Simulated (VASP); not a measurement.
# SnPt (P6_3/mmc) in VASP: single point with r2SCAN

Aim: the single point of SnPt with r2SCAN.

All numbers are computed with VASP 6.6.1; they aren't measurements. Logs are shortened: lines on timing, memory, paths and dates and some standing lists are left out, and cuts for length are marked.

### 1 The cell of the first run

It takes space group P6_3/mmc (No. 194, hexagonal). The conventional cell has a = 4.101 Å, b = 4.101 Å, c = 5.440 Å, α = 90.00°, β = 90.00°, γ = 120.00°. Sn (site symmetry -6m2) has 6 Pt at 2.73 Å and 6 Sn at 3.61 Å within 3.7 Å. Within 3.6 Å of Pt (site symmetry -3m) lie 2 Pt at 2.72 Å and 6 Sn at 2.73 Å.

### 2 Single point, r2SCAN

File POSCAR:

```
SnPt
1.0
    4.1014007860      0.0000000000      0.0000000000
   -2.0507003930      3.5519172718      0.0000000000
    0.0000000000      0.0000000000      5.4404990846
Sn Pt
2 2
Direct
    0.3333333333      0.6666666667      0.2500000000
    0.6666666667      0.3333333333      0.7500000000
    0.0000000000      0.0000000000      0.0000000000
    0.0000000000      0.0000000000      0.5000000000
```

File INCAR.step1:

```
  ALGO = Normal
  EDIFF = 1E-4
  ENCUT = 520
  GGA = PE
  ISMEAR = 0
  LASPH = T
  LCHARG = F
  LREAL = F
  LWAVE = T
  NBANDS = 32
  NELM = 60
  PREC = Accurate
  SIGMA = 0.05
```

File INCAR.step2:

```
  ALGO = Normal
  EDIFF = 1E-6
  ENCUT = 520
  ISIF = 2
  ISMEAR = 0
  ISTART = 1
  LASPH = T
  LCHARG = T
  LELF = T
  LMIXTAU = T
  LREAL = F
  LVHAR = T
  LWAVE = F
  METAGGA = R2SCAN
  NBANDS = 32
  NELM = 60
  PREC = Accurate
  SIGMA = 0.05
```

File KPOINTS:

```
k-points
0
Gamma
  10 10 6
```

Potentials or basis: VASP PAW PBE potentials, release 64 (Sn_d, Pt).

Command:

```bash
$ cat potpaw_PBE.64/Sn_d/POTCAR potpaw_PBE.64/Pt/POTCAR > POTCAR
$ cp INCAR.step1 INCAR
$ mpirun -np 1 vasp_std > vasp.out
$ cp INCAR.step2 INCAR
$ mpirun -np 1 vasp_std > vasp.out
```

OUTCAR:

```text
EDIFF = 1E-6
   ENCUT = 520
   ISIF = 2
   ISMEAR = 0
   ISTART = 1
   LASPH = T
   LREAL = F
   METAGGA = R2SCAN
   NELM = 60
   PREC = Accurate

 ion  position               nearest neighbor table
   1  0.333  0.667  0.250-   3 2.73   4 2.73   3 2.73   4 2.73   3 2.73   4 2.73   2 3.61   2 3.61
                             2 3.61   2 3.61   2 3.61   2 3.61
   2  0.667  0.333  0.750-   3 2.73   4 2.73   3 2.73   4 2.73   3 2.73   4 2.73   1 3.61   1 3.61
                             1 3.61   1 3.61   1 3.61   1 3.61
   3  0.000  0.000  0.000-   4 2.72   4 2.72   1 2.73   2 2.73   2 2.73   1 2.73   2 2.73   1 2.73

   4  0.000  0.000  0.500-   3 2.72   3 2.72   1 2.73   2 2.73   2 2.73   1 2.73   2 2.73   1 2.73

  LATTYP: Found a hexagonal cell.
 ALAT       =     4.1014007860
 C/A-ratio  =     1.3264977915

  Lattice vectors:

 A1 = (   4.1014007860,   0.0000000000,   0.0000000000)
 A2 = (  -2.0507003930,   3.5519172718,   0.0000000000)
 A3 = (   0.0000000000,   0.0000000000,   5.4404990846)

Analysis of symmetry for initial positions (statically):
=====================================================================
 Subroutine PRICEL returns:
 Original cell was already a primitive cell.

 Routine SETGRP: Setting up the symmetry group for a
 hexagonal supercell.

 Subroutine GETGRP returns: Found 24 space group operations
 (whereof 12 operations were pure point group operations)
 out of a pool of 24 trial point group operations.

The static configuration has the point symmetry D_3d.
 The point group associated with its full space group is D_6h.

Analysis of symmetry for dynamics (positions and initial velocities):
=====================================================================
 Subroutine PRICEL returns:
 Original cell was already a primitive cell.

 Routine SETGRP: Setting up the symmetry group for a
 hexagonal supercell.

 Subroutine GETGRP returns: Found 24 space group operations
 (whereof 12 operations were pure point group operations)
 out of a pool of 24 trial point group operations.

The dynamic configuration has the point symmetry D_3d.
 The point group associated with its full space group is D_6h.

 Subroutine INISYM returns: Found 24 space group operations
 (whereof 12 operations are pure point group operations),
 and found     1 'primitive' translations

----------------------------------------------------------------------------------------

                                     Primitive cell

  volume of cell :      79.2563

  direct lattice vectors                    reciprocal lattice vectors
     4.101400786  0.000000000  0.000000000     0.243819137  0.140769044  0.000000000
    -2.050700393  3.551917272  0.000000000     0.000000000  0.281538089  0.000000000
     0.000000000  0.000000000  5.440499085     0.000000000  0.000000000  0.183806666

  length of vectors
     4.101400786  4.101400786  5.440499085     0.281538089  0.281538089  0.183806666

  position of ions in fractional coordinates (direct lattice)
     0.333333333  0.666666667  0.250000000
     0.666666667  0.333333333  0.750000000
     0.000000000  0.000000000  0.000000000
     0.000000000  0.000000000  0.500000000

  ion indices of the primitive-cell ions
   primitive index   ion index
                 1           1
                 2           2
                 3           3
                 4           4

----------------------------------------------------------------------------------------

 KPOINTS: k-points

Automatic generation of k-mesh.
 Grid dimensions read from file:
 generate k-points for:   10   10    6

 Generating k-lattice:

  Cartesian coordinates                     Fractional coordinates (reciprocal lattice)
     0.024381914  0.014076904  0.000000000     0.100000000  0.000000000  0.000000000
     0.000000000  0.028153809  0.000000000     0.000000000  0.100000000  0.000000000
     0.000000000  0.000000000  0.030634444     0.000000000  0.000000000  0.166666667

  Length of vectors
     0.028153809  0.028153809  0.030634444

  Shift w.r.t. Gamma in fractional coordinates (k-lattice)
     0.000000000  0.000000000  0.000000000

 Subroutine IBZKPT returns following result:
 ===========================================

 Found     56 irreducible k-points:

 Following reciprocal coordinates:
            Coordinates               Weight
  0.000000  0.000000  0.000000      1.000000
  0.100000  0.000000  0.000000      6.000000
  0.200000  0.000000  0.000000      6.000000
  0.300000  0.000000  0.000000      6.000000
  0.400000  0.000000  0.000000      6.000000
  0.500000 -0.000000  0.000000      3.000000
[... 16 lines left out ...]
  0.300000  0.100000  0.166667     24.000000
  0.400000  0.100000  0.166667     24.000000
 [... further k-points ...]
   k-points           NKPTS =     56   k-points in BZ     NKDIM =     56   number of bands    NBANDS=     32
   number of dos      NEDOS =    301   number of ions     NIONS =      4
   total plane-waves  NPLWV =  40960
   dimension x,y,z NGX =    32 NGY =   32 NGZ =   40
   dimension x,y,z NGXF=    64 NGYF=   64 NGZF=   80
   ions per type =               2   2
   NGX,Y,Z   is equivalent  to a cutoff of  12.97, 12.97, 12.22 a.u.
   NGXF,Y,Z  is equivalent  to a cutoff of  25.94, 25.94, 24.45 a.u.
 SYSTEM =  unknown system
   PREC   = accura    normal or accurate (medium, high low for compatibility)
   ISTART =      1    job   : 0-new  1-cont  2-samecut
   ICHARG =      0    charge: 1-file 2-atom 10-const
   ISPIN  =      1    spin polarized calculation?
   LNONCOLLINEAR =      F non collinear calculations
   LSORBIT =      F    spin-orbit coupling
   LASPH  =      T    aspherical Exc in radial PAW
   ENCUT  =  520.0 eV  38.22 Ry    6.18 a.u.   7.63  7.63 10.12*2*pi/ulx,y,z
   NELM   =     60;   NELMIN=  2; NELMDL=  0     # of ELM steps
   EDIFF  = 0.1E-05   stopping-criterion for ELM
   LREAL  =      F    real-space projection
   EDIFFG = 0.1E-04   stopping-criterion for IOM
   NSW    =      0    number of steps for IOM
   IBRION =     -1    ionic relax: 0-MD 1-quasi-New 2-CG
   NFREE  =      0    steps in history (QN), initial steepest desc. (CG)
   ISIF   =      2    stress and relaxation
   ISYM   =      2    0-nonsym 1-usesym 2-fastsym
   POTIM  = 0.5000    time-step for ionic-motion
   TEBEG  =    0.0;   TEEND  =   0.0 temperature during run
   PSTRESS=    0.0 pullay stress
   NELECT =      48.0000    total number of electrons
   NUPDOWN=      -1.0000    fix difference up-down
   EMIN   =  10.00;   EMAX   =-10.00  energy-range for DOS
   EFERMI =   0.00;   METHOD = LEGACY
   ISMEAR =     0;   SIGMA  =   0.05  broadening in eV -4-tet -1-fermi 0-gaus
   EFERMI_NEDOS =   21; number of points for ismear=-14 and -15
   IALGO  =     38    algorithm
   IMIX   =      4    mixing-type and parameters
     AMIX     =   0.40;   BMIX     =  1.00
     AMIX_MAG =   1.60;   BMIX_MAG =  1.00
  volume/ion in A,a.u.               =      19.81       133.71
  Fermi-wavevector in a.u.,A,eV,Ry     =   1.385088  2.617436 26.102346  1.918468
  Thomas-Fermi vector in A             =   2.509531
   LORBIT       =      0    0 simple, 1 ext, 2 COOP (PROOUT), +10 PAW based schemes
   METAGGA = R2SCAN    functional components
   LHFCALC =     F    Hartree Fock is set to
   AEXX    =    0.0000 exact exchange contribution
   IVDW    =     0    specifies the selected vdW correction
   LEPSILON=     F    determine dielectric tensor
   LRPA    =     F    only Hartree local field effects (RPA)
 non-spin polarized calculation
 Gauss-broadening in eV      SIGMA  =   0.05
  energy-cutoff  :      520.00
  volume of cell :       79.26
 maximum number of plane-waves:      2175
 NGX is ok and might be reduce to    32
   NGX = 15   NGY = 15   NGZ = 21

 number of electron      47.9999998 magnetization

 Free energy of the ion-electron system (eV)
  ---------------------------------------------------
  ext. energy  EPLUGINS =         0.00000000
  ---------------------------------------------------
  free energy    TOTEN  =      -154.89040428 eV

  energy without entropy =     -154.88875992  energy(sigma->0) =     -154.88958210

 E-fermi :   9.9038     XC(G=0): -12.7415

 val. band max:        9.8633439295   @ k =   0.3000   0.2000   0.5000
 cond. band min:       9.9270599327   @ k =   0.3000   0.3000   0.0000
 fundamental gap:      0.0637160032
 Fermi energy:         9.9038457950

 k-point     1 :       0.0000    0.0000    0.0000
  band No.  band energies     occupation
      1     -12.4296      2.00000
      2     -12.4296      2.00000
      3     -12.3691      2.00000
      4     -12.3691      2.00000
      5     -12.3588      2.00000
      6     -12.3499      2.00000
[... 24 lines left out ...]
     31      16.9745      0.00000
     32      16.9745      0.00000

 k-point     2 :       0.1000    0.0000    0.0000
  band No.  band energies     occupation
      1     -12.4285      2.00000
      2     -12.4253      2.00000
      3     -12.3728      2.00000
      4     -12.3658      2.00000
      5     -12.3573      2.00000
      6     -12.3509      2.00000
[... 24 lines left out ...]
     31      17.5717      0.00000
     32      17.7562      0.00000

 k-point     3 :       0.2000    0.0000    0.0000
  band No.  band energies     occupation
      1     -12.4254      2.00000
      2     -12.4160      2.00000
      3     -12.3783      2.00000
      4     -12.3643      2.00000
      5     -12.3570      2.00000
      6     -12.3442      2.00000
[... 24 lines left out ...]
     31      17.4078      0.00000
     32      17.8829      0.00000

 k-point     4 :       0.3000    0.0000    0.0000
  band No.  band energies     occupation
      1     -12.4214      2.00000
      2     -12.4126      2.00000
      3     -12.3890      2.00000
      4     -12.3604      2.00000
      5     -12.3527      2.00000
      6     -12.3462      2.00000
[... 24 lines left out ...]
     31      17.0702      0.00000
     32      17.1361      0.00000

 k-point     5 :       0.4000    0.0000    0.0000
  band No.  band energies     occupation
      1     -12.4195      2.00000
      2     -12.4181      2.00000
      3     -12.3984      2.00000
      4     -12.3523      2.00000
      5     -12.3495      2.00000
      6     -12.3375      2.00000
[... 584 lines left out ...]
     31      16.9102      0.00000
     32      18.1105      0.00000

 k-point    22 :       0.2000    0.1000    0.1667
  band No.  band energies     occupation
      1     -12.4221      2.00000
      2     -12.4078      2.00000
      3     -12.3831      2.00000
      4     -12.3696      2.00000
      5     -12.3545      2.00000
      6     -12.3468      2.00000
[... 24 lines left out ...]
     31      17.4478      0.00000
     32      18.2578      0.00000

 k-point    23 :       0.3000    0.1000    0.1667
  band No.  band energies     occupation
      1     -12.4253      2.00000
      2     -12.4053      2.00000
      3     -12.3860      2.00000
      4     -12.3726      2.00000
      5     -12.3490      2.00000
      6     -12.3452      2.00000
[... 24 lines left out ...]
     31      17.3706      0.00000
     32      19.1359      0.00000

 k-point    24 :       0.4000    0.1000    0.1667
  band No.  band energies     occupation
      1     -12.4298      2.00000
      2     -12.4045      2.00000
      3     -12.3919      2.00000
      4     -12.3669      2.00000
      5     -12.3478      2.00000
      6     -12.3414      2.00000
[... 24 lines left out ...]
     31      17.0633      0.00000
     32      20.2162      0.00000

 [... further k-points ...]

------------------------ aborting loop because EDIFF is reached ----------------------------------------

  FORCE on cell =-STRESS in cart. coord.  units (eV):
  Direction    XX          YY          ZZ          XY          YZ          ZX
  --------------------------------------------------------------------------------------
  -------------------------------------------------------------------------------------
  Total        1.9066415      1.9066415      2.0934380      0.0000000      0.0000000      0.0000000
  in kB       38.5430279     38.5430279     42.3191448      0.0000000      0.0000000      0.0000000
  external PRESSURE =      39.8017335 kB  Pullay stress =       0.0000000 kB

 VOLUME and BASIS-vectors are now :
 -----------------------------------------------------------------------------
  energy-cutoff  :      520.00
  volume of cell :       79.26
      direct lattice vectors                 reciprocal lattice vectors
     4.101400786  0.000000000  0.000000000     0.243819137  0.140769044  0.000000000
    -2.050700393  3.551917272  0.000000000     0.000000000  0.281538089  0.000000000
     0.000000000  0.000000000  5.440499085     0.000000000  0.000000000  0.183806666

 POSITION                                       TOTAL-FORCE (eV/Angst)
 -----------------------------------------------------------------------------------
     -0.00000      2.36794      1.36012        -0.000000      0.000000      0.000000
      2.05070      1.18397      4.08037         0.000000     -0.000000      0.000000
      0.00000      0.00000      0.00000        -0.000000      0.000000      0.000000
      0.00000      0.00000      2.72025        -0.000000      0.000000      0.000000
 -----------------------------------------------------------------------------------
    total drift:                               -0.000000      0.000000      0.000000

  FREE ENERGIE OF THE ION-ELECTRON SYSTEM (eV)
  ---------------------------------------------------
  free  energy   TOTEN  =      -154.8904042849 eV

  energy  without entropy=     -154.8887599198  energy(sigma->0) =     -154.88958210
```

Run time: 9.4 min. Hardware: 1 thread of Intel Xeon 8259CL, shared host; peak memory 0.29 GiB.

What came out:

```yaml
Free_energy: -154.8904 eV
Pressure: 4.0 GPa
Band_gap_on_the_k_mesh: zero (bands 24 and 25 overlap by 4.31 eV)
```

Caveat: the cell stands under pressure; the PAW data sets were made with another functional, which shifts forces and pressure a little; spin-orbit coupling is left out, which moves the levels of the heavy elements.

The gap in the log of VASP goes by the Fermi energy; the results here count the filled bands.